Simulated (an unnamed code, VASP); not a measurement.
# CaF2 (Fm-3m): VASP beside the unnamed code

Aim: how closely do two programs agree when they are given the same cell, functional and k mesh? The cell is taken from a series of runs on this material, whose earlier steps may have relaxed, scaled, displaced or heated it; both programs get it as it stands.

Calculated with the unnamed code; plane waves, with VASP 6.6.1 beside it; HSE06 form with 10 % exact exchange.

## (1) The starting structure

Symmetry: Fm-3m, No. 225, cubic system. The conventional cell has a = 5.420 Å, b = 5.420 Å, c = 5.420 Å, α = 90.00°, β = 90.00°, γ = 90.00°. Nearest to Ca lie 8 F at 2.35 Å. F has 4 Ca at 2.35 Å nearest. Farther neighbours and most contacts between anions are not listed.

## (2) the unnamed code: single point, HSE06 form with 10 % exact exchange

The unnamed code runs on its PAW soft_1 files.

With cell and atoms fixed, the geometry can't cause a difference; cores, projectors, grids and the points listed under the comparison can.

input.yaml

```yaml
crystal:
  lattice:
    - [0.0, 2.710151393, 2.710151393]
    - [2.710151393, 0.0, 2.710151393]
    - [2.710151393, 2.710151393, 0.0]
  atoms:
    - { symbol: Ca, position: [0.0, 0.0, 0.0] }
    - { symbol: F, position: [0.75, 0.75, 0.75] }
    - { symbol: F, position: [0.25, 0.25, 0.25] }
basis:
  ecutwfc: 420.0
  ecutrho_ratio: 4
  xc_grid: 2
  precision: f64
hamiltonian:
  xc: { preset: hse06, exx: 0.1 }
  pseudopotentials:
    kind: paw
    paw: { folder: soft_1, F: "soft_1/F.paw", Ca: "soft_1/Ca.paw" }
kpoints:
  mp_grid: { grid: [6, 6, 6] }
scf:
  occupations: { method: fixed }
output:
  eigenvalues: true
checkpoint:
  write: "../edges.a10.run"
  compress: false
  write_wavefunctions: true
  write_every: 100000
```

Run with:

```console
> dft run input.yaml --threads 32 --pin off --max-ram 84787MiB --backend cuda --events-out ev --progress --plain --runs-dir out --max-vram 78GiB
```

Numbers of over 12 decimals in the logs are rounded to 6 here.

Log:

```text
Engine: dft, aarch64-unknown-linux-gnu
Pseudopotentials: kind: paw
Pseudopotential: Ca, paw, valence charge 10, recommended cutoff 420 eV (normal), soft_1/Ca.paw
Pseudopotential: F, paw, valence charge 7, recommended cutoff 420 eV (normal), soft_1/F.paw
Functional definition: unnamed
  parameter a_1 = 0.1
  parameter omega_1 = 0.207870/angstrom
  exchange = pbe_x + (-a_1)*pbe_x_sr(omega_1) + a_1*exact_x_sr(omega_1)
  correlation = pbe_c
davidson cushion auto → on  (no smearing: the cushion is to keep the highest requested band from converging to the state above it; pin scf.eigensolver.cushion to override)
device memory: the entry about to start is reckoned to put 0.5 GiB on a device that reports 178.4 GiB free (of which the cap on the GPU budget leaves the run 78.0 GiB)
GPU FFT provider: cuFFT
GPU libraries: cuBLAS 13.8.1, cuFFT 12.4.0, cuSOLVER 12.3.2
Crystal: 3 atoms, lattice volume = 39.812 Å³
Basis set: ecut = 420 eV, 749 PW (Γ), exchange–correlation on 54×54×54 points (8 copies of the dense FFT grid, shifted against one another)
Bands: 16, of which v1, the nominal top of the filled ones, is band 12 counted from 1 (11 counted from 0)
Symmetry: 48 space group operations
Space group: Fm-3m (ITA 225), of the structure as read, at distance tolerance 3.4e-5 Å
k-points: 16 of 216
Non-local potential: Ca, projectors of the file, l = 0: 3, l = 1: 2, l = 2: 2
Non-local potential: F, projectors of the file, l = 0: 2, l = 1: 2, l = 2: 1
PAW form: soft (Blöchl's): semilocal exchange-correlation on the pseudo side does not see the compensation charge
PAW frozen core: Ca, regenerated for the run's functional, and the local potential with it (the file was generated under x = pbe(κ = 0.804, μ = 0.219515), c = pbe(β = 0.066725))
PAW frozen core: F, regenerated for the run's functional, and the local potential with it (the file was generated under x = pbe(κ = 0.804, μ = 0.219515), c = pbe(β = 0.066725))
PAW one-centre angular grid: Ca, 110 points (default); XC on 64 Gauss nodes
PAW one-centre angular grid: F, 110 points (default); XC on 64 Gauss nodes
Initial density: superposition of atomic densities (chi_scale 0.1, normalization cell, long waves kept (reshape's long-wave potential 0.00 eV rms))
Initial wavefunctions: pseudopotential atomic-orbital guess
GPU buffer pool allocated for 19683 grid points (all kernels)
GPU transforms: local potential and band sums: pruned to the plane-wave sphere, on 25×25×25
Functional: x = pbe(κ = 0.804, μ = 0.219515), c = pbe(β = 0.066725), warm-up for x = pbe(κ = 0.804, μ = 0.219515) + 0.1 (exact − pbe) at short range (hse, ω = 0.207870 Å⁻¹), c = pbe(β = 0.066725)
SCF iter   1: F=—  HF=-3442.710803 eV  |Δ(HF+E_count)|=         —  Δρ=1.57e-1  dr2=9.71e0  Hψ=991
preconditioner: auto → none  [insulator: Δε(μ)=4.367 eV  Ē_g=15.972 eV  n_scr=14 (ndim 8)  ℏωp=27.6 eV  f_vac=0.000]
SCF iter   2: F=—  HF=-3440.660297 eV  |Δ(HF+E_count)|=    2.05e0  Δρ=1.12e-1  dr2=3.17e0  Hψ=822
iter 3 solved again at ethr=3.96e-4 eV; its pass at ethr=1.32e-2 eV (dr2=9.50e-2 eV) is discarded
SCF iter   3: F=—  HF=-3439.760483 eV  |Δ(HF+E_count)|=   9.00e-1  Δρ=1.53e-2  dr2=9.21e-2  Hψ=1321
SCF iter   4: F=—  HF=-3439.787020 eV  |Δ(HF+E_count)|=   2.65e-2  Δρ=5.97e-3  dr2=8.68e-3  Hψ=627
SCF iter   5: F=-3439.793465 eV  HF=-3439.793962 eV  |Δ(HF+E_count)|=   6.94e-3  Δρ=1.37e-3  dr2=5.67e-4  Hψ=754
SCF 1 stopped early in 5 iterations: F = -3439.793465 eV  dr2 = 5.67e-4
  greatest PAW one-centre occupation: 0.995 electrons in one spin orbital (limit 2), on the Ca atom at site 0 (counted from 0), in its partial waves of l = 0
device memory: the entry about to start is reckoned to put 1.2 GiB on a device that reports 178.4 GiB free (of which the cap on the GPU budget leaves the run 78.0 GiB)
GPU FFT provider: cuFFT
GPU libraries: cuBLAS 13.8.1, cuFFT 12.4.0, cuSOLVER 12.3.2
Initial density: handed on by an earlier stage of this run
Initial wavefunctions: those handed on with the density
GPU buffer pool allocated for 19683 grid points (all kernels)
GPU transforms: local potential and band sums: pruned to the plane-wave sphere, on 25×25×25
Functional: x = pbe(κ = 0.804, μ = 0.219515) + 0.1 (exact − pbe) at short range (hse, ω = 0.207870 Å⁻¹), c = pbe(β = 0.066725)
Exchange kernel: α = 0.1000, screened, ω = 0.2079 Å⁻¹, Wigner–Seitz truncation, v(0) = 1046.3880 eV·Å³, q-mesh 6×6×6, nearest image of the exchange supercell L = 23.00 Å, pair-density grid 15×15×15, without the augmentation charges, whose exchange is taken in its separable form by FFT convolution over the k-point mesh (sized by the pseudopotential files, 24×24×24 at the most), smooth part of the exact exchange by den
Frozen-core exchange: fock
SCF iter   1: F=—  HF=-3440.003863 eV  |Δ(HF+E_count)|=         —  Δρ=5.51e-3  dr2=1.53e-2  Hψ=1052
preconditioner: auto → none  [insulator: Δε(μ)=8.342 eV  Ē_g=19.862 eV  n_scr=14 (ndim 8)  ℏωp=27.6 eV  f_vac=0.112]
SCF iter   2: F=—  HF=-3439.999237 eV  |Δ(HF+E_count)|=   4.63e-3  Δρ=1.32e-3  dr2=8.16e-4  Hψ=789
SCF iter   3: F=—  HF=-3439.999555 eV  |Δ(HF+E_count)|=   3.19e-4  Δρ=6.48e-4  dr2=1.71e-4  Hψ=820
SCF iter   4: F=—  HF=-3439.999486 eV  |Δ(HF+E_count)|=   6.90e-5  Δρ=5.06e-5  dr2=1.46e-6  Hψ=720
SCF iter   5: F=—  HF=-3439.999487 eV  |Δ(HF+E_count)|=   1.05e-7  Δρ=2.95e-5  dr2=6.49e-7  Hψ=860
SCF iter   6: F=-3439.999486 eV  HF=-3439.999486 eV  |Δ(HF+E_count)|=   1.33e-7  Δρ=7.50e-6  dr2=2.95e-7  Hψ=667
SCF 2 stopped early in 6 iterations: F = -3439.999486 eV  dr2 = 2.95e-7
  greatest PAW one-centre occupation: 0.996 electrons in one spin orbital (limit 2), on the Ca atom at site 0 (counted from 0), in its partial waves of l = 0
hybrid outer 1: dexx = +5.985e-4 eV, tail = 9.04e-7 eV
GPU FFT provider: cuFFT
GPU libraries: cuBLAS 13.8.1, cuFFT 12.4.0, cuSOLVER 12.3.2
GPU buffer pool allocated for 19683 grid points (all kernels)
GPU transforms: local potential and band sums: pruned to the plane-wave sphere, on 25×25×25
Exchange kernel: α = 0.1000, screened, ω = 0.2079 Å⁻¹, Wigner–Seitz truncation, v(0) = 1046.3880 eV·Å³, q-mesh 6×6×6, nearest image of the exchange supercell L = 23.00 Å, pair-density grid 15×15×15, without the augmentation charges, whose exchange is taken in its separable form by FFT convolution over the k-point mesh (sized by the pseudopotential files, 24×24×24 at the most), smooth part of the exact exchange by den
Frozen-core exchange: fock
SCF iter   1: F=—  HF=-3439.999503 eV  |Δ(HF+E_count)|=         —  Δρ=7.12e-5  dr2=1.09e-6  Hψ=727
preconditioner: auto → none  [insulator: Δε(μ)=8.256 eV  Ē_g=19.763 eV  n_scr=14 (ndim 8)  ℏωp=27.6 eV  f_vac=0.121]
iter 2 solved again at ethr=2.21e-11 eV; its pass at ethr=4.53e-9 eV (dr2=5.31e-9 eV) is discarded
SCF iter   2: F=-3439.999502 eV  HF=-3439.999502 eV  |Δ(HF+E_count)|=   3.47e-7  Δρ=5.20e-6  dr2=5.33e-9  Hψ=1415
eigensolver tolerance schedule: the retry pair's looser diagonalisation over-reported the residual by 0.10 of it (diagonalisation noise at 0.11 of the residual, at the tolerance the schedule requests for it); recorded, not acted on — ethr = c·dr2/N_el stays at c = 1.0e-1
SCF 3 converged in 2 iterations: F = -3439.999502 eV  dr2 = 5.33e-9
hybrid outer 2: dexx = +1.458e-8 eV, tail = 1.13e-8 eV, Δε = 3.00e-4 eV (about 3.41e-5 eV left of the loop's levels)
hybrid SCF converged: 2 outer / 8 inner (+5 warm-up), last move |dexx| = 1.46e-8 eV, tail = 1.13e-8 eV
Stability not checked: this state was not tested for a lower state beside it, because the functional holds exact exchange (a hybrid, or Hartree-Fock), whose exchange loop this test does not read (fock_operator; see scf.lower_state_search)
Free energy (F): -3439.999502 eV
Frozen-core exchange: fock
Harris-Foulkes:  -3439.999502 eV  (|F-HF|=3.14e-9)
Internal energy: -3439.999502 eV  (E = F + TS)
E sigma→0 (E₀):  -3439.999502 eV
Fermi energy:    2.922165 eV
--- Per-component energies (eV) ---
  E_band       = -201.768270
  E_kinetic    = 654.234885
  E_local      = -1783.069977  (includes V_loc(G=0)·N_el)
  E_nonlocal   = 263.227756
  E_hartree    = 632.092159
  E_xc         = -261.609441
  E_vxc        = -329.801940  (∫ρ·V_xc dr)
  E_exx        = -32.930685  (= α·E_x^exact, valence–valence)
  E_paw        = -1265.904544  (= ΣΔE_a)
  E_vpaw       = -204.684449  (= ΣTr[D̂ρ^β])
  E_aug_tail   = 0.001395  (compensation charges beyond the density's cutoff)
  E_ewald      = -1645.955681
  E_core_change = -0.085371  (= ΣΔE_core)
  E_smearing   = -0.000000  (= −TS)
  E_closure    = -0.000000  (closes the sum)
  Σ components = -3439.999502   (vs F -3439.999502, Δ=0.00e0)
--- Band table (eV; the first three rows and the last of 16) ---
  k-point 0: bands = [... 8 lower, 0.7051, 2.6575, 2.6575, 2.6575, 11.1788, 13.2278, 13.2278, 15.4606]
  k-point 1: bands = [... 8 lower, 0.9364, 2.3517, 2.5293, 2.5293, 11.8640, 13.2869, 13.2869, 15.2027]
  k-point 2: bands = [... 8 lower, 1.3846, 1.8406, 2.2410, 2.2410, 13.1235, 13.4034, 13.4034, 14.9340]
  k-point 15: bands = [... 8 lower, 1.5099, 2.1787, 2.6050, 2.8569, 12.2852, 13.8179, 13.9714, 14.4191]
```

Wall time 2.6 s (1 × NVIDIA GB200 (shared by up to 2 runs) with 32 threads of Arm Neoverse V2, shared host); peak memory 1.1 GiB.

Reading the cycles: dr2 is the Hartree energy of the density residual (eV), the measure of convergence; HF is the Harris–Foulkes estimate of the energy, which meets the free energy F at convergence.

## (3) VASP: single point, HSE06 form with 10 % exact exchange

The same cell, functional and mesh now go to VASP, with its own data sets.

Lines of VASP's logs that name or quote its potential files are left out.

The run reads the wave functions of an earlier VASP run, which isn't shown here.

INCAR

```
SYSTEM = CaF2
PREC = Accurate
ENCUT = 520
EDIFF = 1E-06
NELM = 100
ISMEAR = 0
SIGMA = 0.01
LREAL = .FALSE.
ALGO = Normal
LHFCALC = .TRUE.
AEXX = 0.1
GGA = PE
HFSCREEN = 0.208
LASPH = .TRUE.
NBANDS = 18
PRECFOCK = Fast
LORBIT = 11
LWAVE = .FALSE.
LCHARG = .FALSE.
KPAR = 8
ISIF = 2
```

POSCAR

```
CaF2
1.0
    0.0000000000      2.7101513930      2.7101513930
    2.7101513930      0.0000000000      2.7101513930
    2.7101513930      2.7101513930      0.0000000000
Ca F
1 2
Direct
    0.0000000000      0.0000000000      0.0000000000
    0.7500000000      0.7500000000      0.7500000000
    0.2500000000      0.2500000000      0.2500000000
```

KPOINTS

```
Automatic mesh
0
Gamma
6 6 6
0 0 0
```

PAW data sets: Ca_sv and F (PBE family, release 64).

Run with:

```console
> mpirun -np 8 vasp_std
```

Log:

```text
[banner, memory and clock lines left out]
running    8 mpi-ranks, on    1 nodes
 distrk:  each k-point on    1 cores,    8 groups
 distr:  one band on    1 cores,    1 groups

 POSCAR found type information on POSCAR CaF
 POSCAR found :  2 types and       3 ions
|                                                                             |
|           W    W    AA    RRRRR   N    N  II  N    N   GGGG   !!!           |
|           W    W   A  A   R    R  NN   N  II  NN   N  G    G  !!!           |
|           W    W  A    A  R    R  N N  N  II  N N  N  G       !!!           |
|           W WW W  AAAAAA  RRRRR   N  N N  II  N  N N  G  GGG   !            |
|           WW  WW  A    A  R   R   N   NN  II  N   NN  G    G                |
|           W    W  A    A  R    R  N    N  II  N    N   GGGG   !!!           |
|                                                                             |
|     For optimal performance we recommend to set                             |
|       NCORE = 2 up to number-of-cores-per-socket                            |
|     NCORE specifies how many cores store one orbital (NPAR=cpu/NCORE).      |
|     This setting can greatly improve the performance of VASP for DFT.       |
|     The default, NCORE=1 might be grossly inefficient on modern             |
|     multi-core architectures or massively parallel machines. Do your        |
|     Unfortunately you need to use the default for GW and RPA                |
|     calculations (for HF NCORE is supported but not extensively tested      |
|     yet).                                                                   |
|                                                                             |

 LDA part: xc-table for (Slater+PW92), standard interpolation
 found WAVECAR, reading the header
 POSCAR, INCAR and KPOINTS ok, starting setup
 FFT: planning ... GRIDC
 FFT: planning ... GRID_SOFT
 FFT: planning ... GRID
 reading WAVECAR
 the WAVECAR file was read successfully
 initial charge from wavefunction
 entering main loop
       N       E                     dE             d eps       ncg     rms          rms(c)
DAV:   1    -0.186003422539E+02   -0.18600E+02   -0.84912E-02   688   0.306E+00    0.307E-01
DAV:   2    -0.185979021757E+02    0.24401E-02   -0.10730E-02   632   0.107E+00    0.129E-01
DAV:   3    -0.185977884908E+02    0.11368E-03   -0.11658E-03   756   0.285E-01    0.987E-02
DAV:   4    -0.185977053387E+02    0.83152E-04   -0.11627E-04   742   0.100E-01    0.507E-02
DAV:   5    -0.185976802831E+02    0.25056E-04   -0.14571E-05   748   0.415E-02    0.281E-02
DAV:   6    -0.185976723777E+02    0.79053E-05   -0.32107E-06   664   0.214E-02    0.169E-02
DAV:   7    -0.185976702296E+02    0.21482E-05   -0.12867E-06   606   0.135E-02    0.102E-02
DAV:   8    -0.185976698210E+02    0.40860E-06   -0.62561E-07   450   0.847E-03
   1 F= -.18597670E+02 E0= -.18597670E+02  d E =-.529199E-78
```

From OUTCAR (step 3):

```text
ion  position               nearest neighbor table
   1  0.000  0.000  0.000-   2 2.35   2 2.35   2 2.35   3 2.35   3 2.35   3 2.35   3 2.35   2 2.35

  LATTYP: Found a face centered cubic cell.
 ALAT       =     5.4203027860

 Subroutine GETGRP returns: Found 48 space group operations
 (whereof 48 operations were pure point group operations)

The static configuration has the point symmetry O_h .

 Found     16 irreducible k-points:

   k-points           NKPTS =     16   k-points in BZ     NKDIM =    216   number of bands    NBANDS=     18

   dimension x,y,z NGX =    30 NGY =   30 NGZ =   30
   dimension x,y,z NGXF=    60 NGYF=   60 NGZF=   60

   ENCUT  =  520.0 eV  38.22 Ry    6.18 a.u.   7.13  7.13  7.13*2*pi/ulx,y,z

   NELECT =      24.0000    total number of electrons

 k-points in reciprocal lattice and weights: Automatic mesh
   0.00000000  0.00000000  0.00000000       0.005
   0.16666667  0.00000000  0.00000000       0.037
   0.33333333  0.00000000  0.00000000       0.037
   0.50000000  0.00000000  0.00000000       0.019
   0.16666667  0.16666667  0.00000000       0.028
   0.33333333  0.16666667  0.00000000       0.111
   0.50000000  0.16666667  0.00000000       0.111
  -0.33333333  0.16666667  0.00000000       0.111
  -0.16666667  0.16666667  0.00000000       0.056
[...]
-0.33333333  0.33333333  0.16666667       0.111
  -0.33333333  0.50000000  0.16666667       0.056

  exchange ACFDT corr.  =         0.00000000  see jH, gK, PRB 81, 115126

 average (electrostatic) potential at core
       1 -43.6186       2 -73.8197       3 -73.8197

 E-fermi :  -1.3449

 k-point     1 :       0.0000    0.0000    0.0000
  band No.  band energies     occupation
    ...
      8      -3.6984      2.00000
      9      -3.6983      2.00000
     10      -1.7411      2.00000
     11      -1.7411      2.00000
     12      -1.7410      2.00000
     13       6.7562      0.00000
     14       8.8274      0.00000
     15       8.8274      0.00000
     16      11.0668      0.00000
     17      11.0668      0.00000
    ...

 k-point     2 :       0.1667    0.0000    0.0000
  band No.  band energies     occupation
    ...
      8      -3.5691      2.00000
      9      -3.4651      2.00000
     10      -2.0486      2.00000
     11      -1.8694      2.00000
     12      -1.8694      2.00000
     13       7.4426      0.00000
     14       8.8868      0.00000
     15       8.8868      0.00000
     16      10.8087      0.00000
     17      10.9914      0.00000
    ...

 k-point     3 :       0.3333    0.0000    0.0000
  band No.  band energies     occupation
    ...
      8      -3.2678      2.00000
      9      -3.0147      2.00000
     10      -2.5619      2.00000
     11      -2.1576      2.00000
     12      -2.1575      2.00000
     13       8.7086      0.00000
     14       9.0037      0.00000
     15       9.0037      0.00000
     16      10.5351      0.00000
     17      10.8414      0.00000
    ...

  Total        0.9658021      0.9658021      0.9658021      0.0000000     -0.0000000     -0.0000000
  in kB       38.8676330     38.8676330     38.8676330      0.0000000     -0.0000000     -0.0000000
  external PRESSURE =      38.8676330 kB  Pullay stress =       0.0000000 kB

  energy-cutoff  :      520.00
  volume of cell :       39.81
      direct lattice vectors                 reciprocal lattice vectors
     0.000000000  2.710151393  2.710151393    -0.184491538  0.184491538  0.184491538
     2.710151393  0.000000000  2.710151393     0.184491538 -0.184491538  0.184491538
     2.710151393  2.710151393  0.000000000     0.184491538  0.184491538 -0.184491538

 POSITION                                       TOTAL-FORCE (eV/Angst)
 -----------------------------------------------------------------------------------
      0.00000      0.00000      0.00000         0.000000      0.000000      0.000000
      4.06523      4.06523      4.06523         0.000000      0.000000      0.000000
      1.35508      1.35508      1.35508        -0.000000     -0.000000     -0.000000
 -----------------------------------------------------------------------------------
    total drift:                               -0.000000     -0.000000     -0.000000

  FREE ENERGIE OF THE ION-ELECTRON SYSTEM (eV)
  ---------------------------------------------------
  free  energy   TOTEN  =       -18.5976698210 eV

  energy  without entropy=      -18.5976698210  energy(sigma->0) =      -18.59766982

 total charge
# of ion       s       p       d       tot
------------------------------------------
    1        2.021   5.875   0.210   8.107
    2        1.737   4.411   0.000   6.148
    3        1.737   4.411   0.000   6.148
--------------------------------------------------
tot          5.495  14.697   0.210  20.403

[... 3 further parts left out ...]
```

The run ends at a pressure of 3.89 GPa.

## (4) Differences

Known differences besides the potentials themselves: exact exchange at q = 0 is treated differently, which shows on coarse meshes; VASP keeps PBE cores, the unnamed code makes them for the functional; fixed occupations in the unnamed code, narrow Gaussian smearing in VASP; the cutoff is 420 eV in the unnamed code and 520 eV in VASP; VASP takes a coarser grid for exact exchange (PRECFOCK = Fast). Total energies have different zeros and are not compared.

Compared:

```csv
quantity,unnamed code,VASP,difference
gap on the k mesh (eV),8.257,8.232,+0.025
```

A gap on the mesh is an upper bound, since the band edges may lie between its points.

## (5) Summary of results

* difference in gap on the k mesh (single point, HSE06 form with 10 % exact exchange): 0.025 eV

In words: The difference in gap on the k mesh is 0.025 eV (single point, HSE06 form with 10 % exact exchange), within the 0.08 eV picked in this series as the mark of a large difference. Such differences can come from data sets, numerical settings and the points named under the comparisons, not from the functional's error against experiment.

[Lines on the potential files, build, host, timing and source positions are cut from VASP's logs without a mark.]

[Logs are printed without paths, hosts, clocks, repeated set-up lines and the standing remarks that a program may print on its own settings, such as how far it seeks lower states.]

[Hosts, paths, dates, database ids (printed as entryN), source tags and the programs' standing remarks are cut or masked in the printed files.]

[VASP runs that did not converge can be left out without a line of their own.]
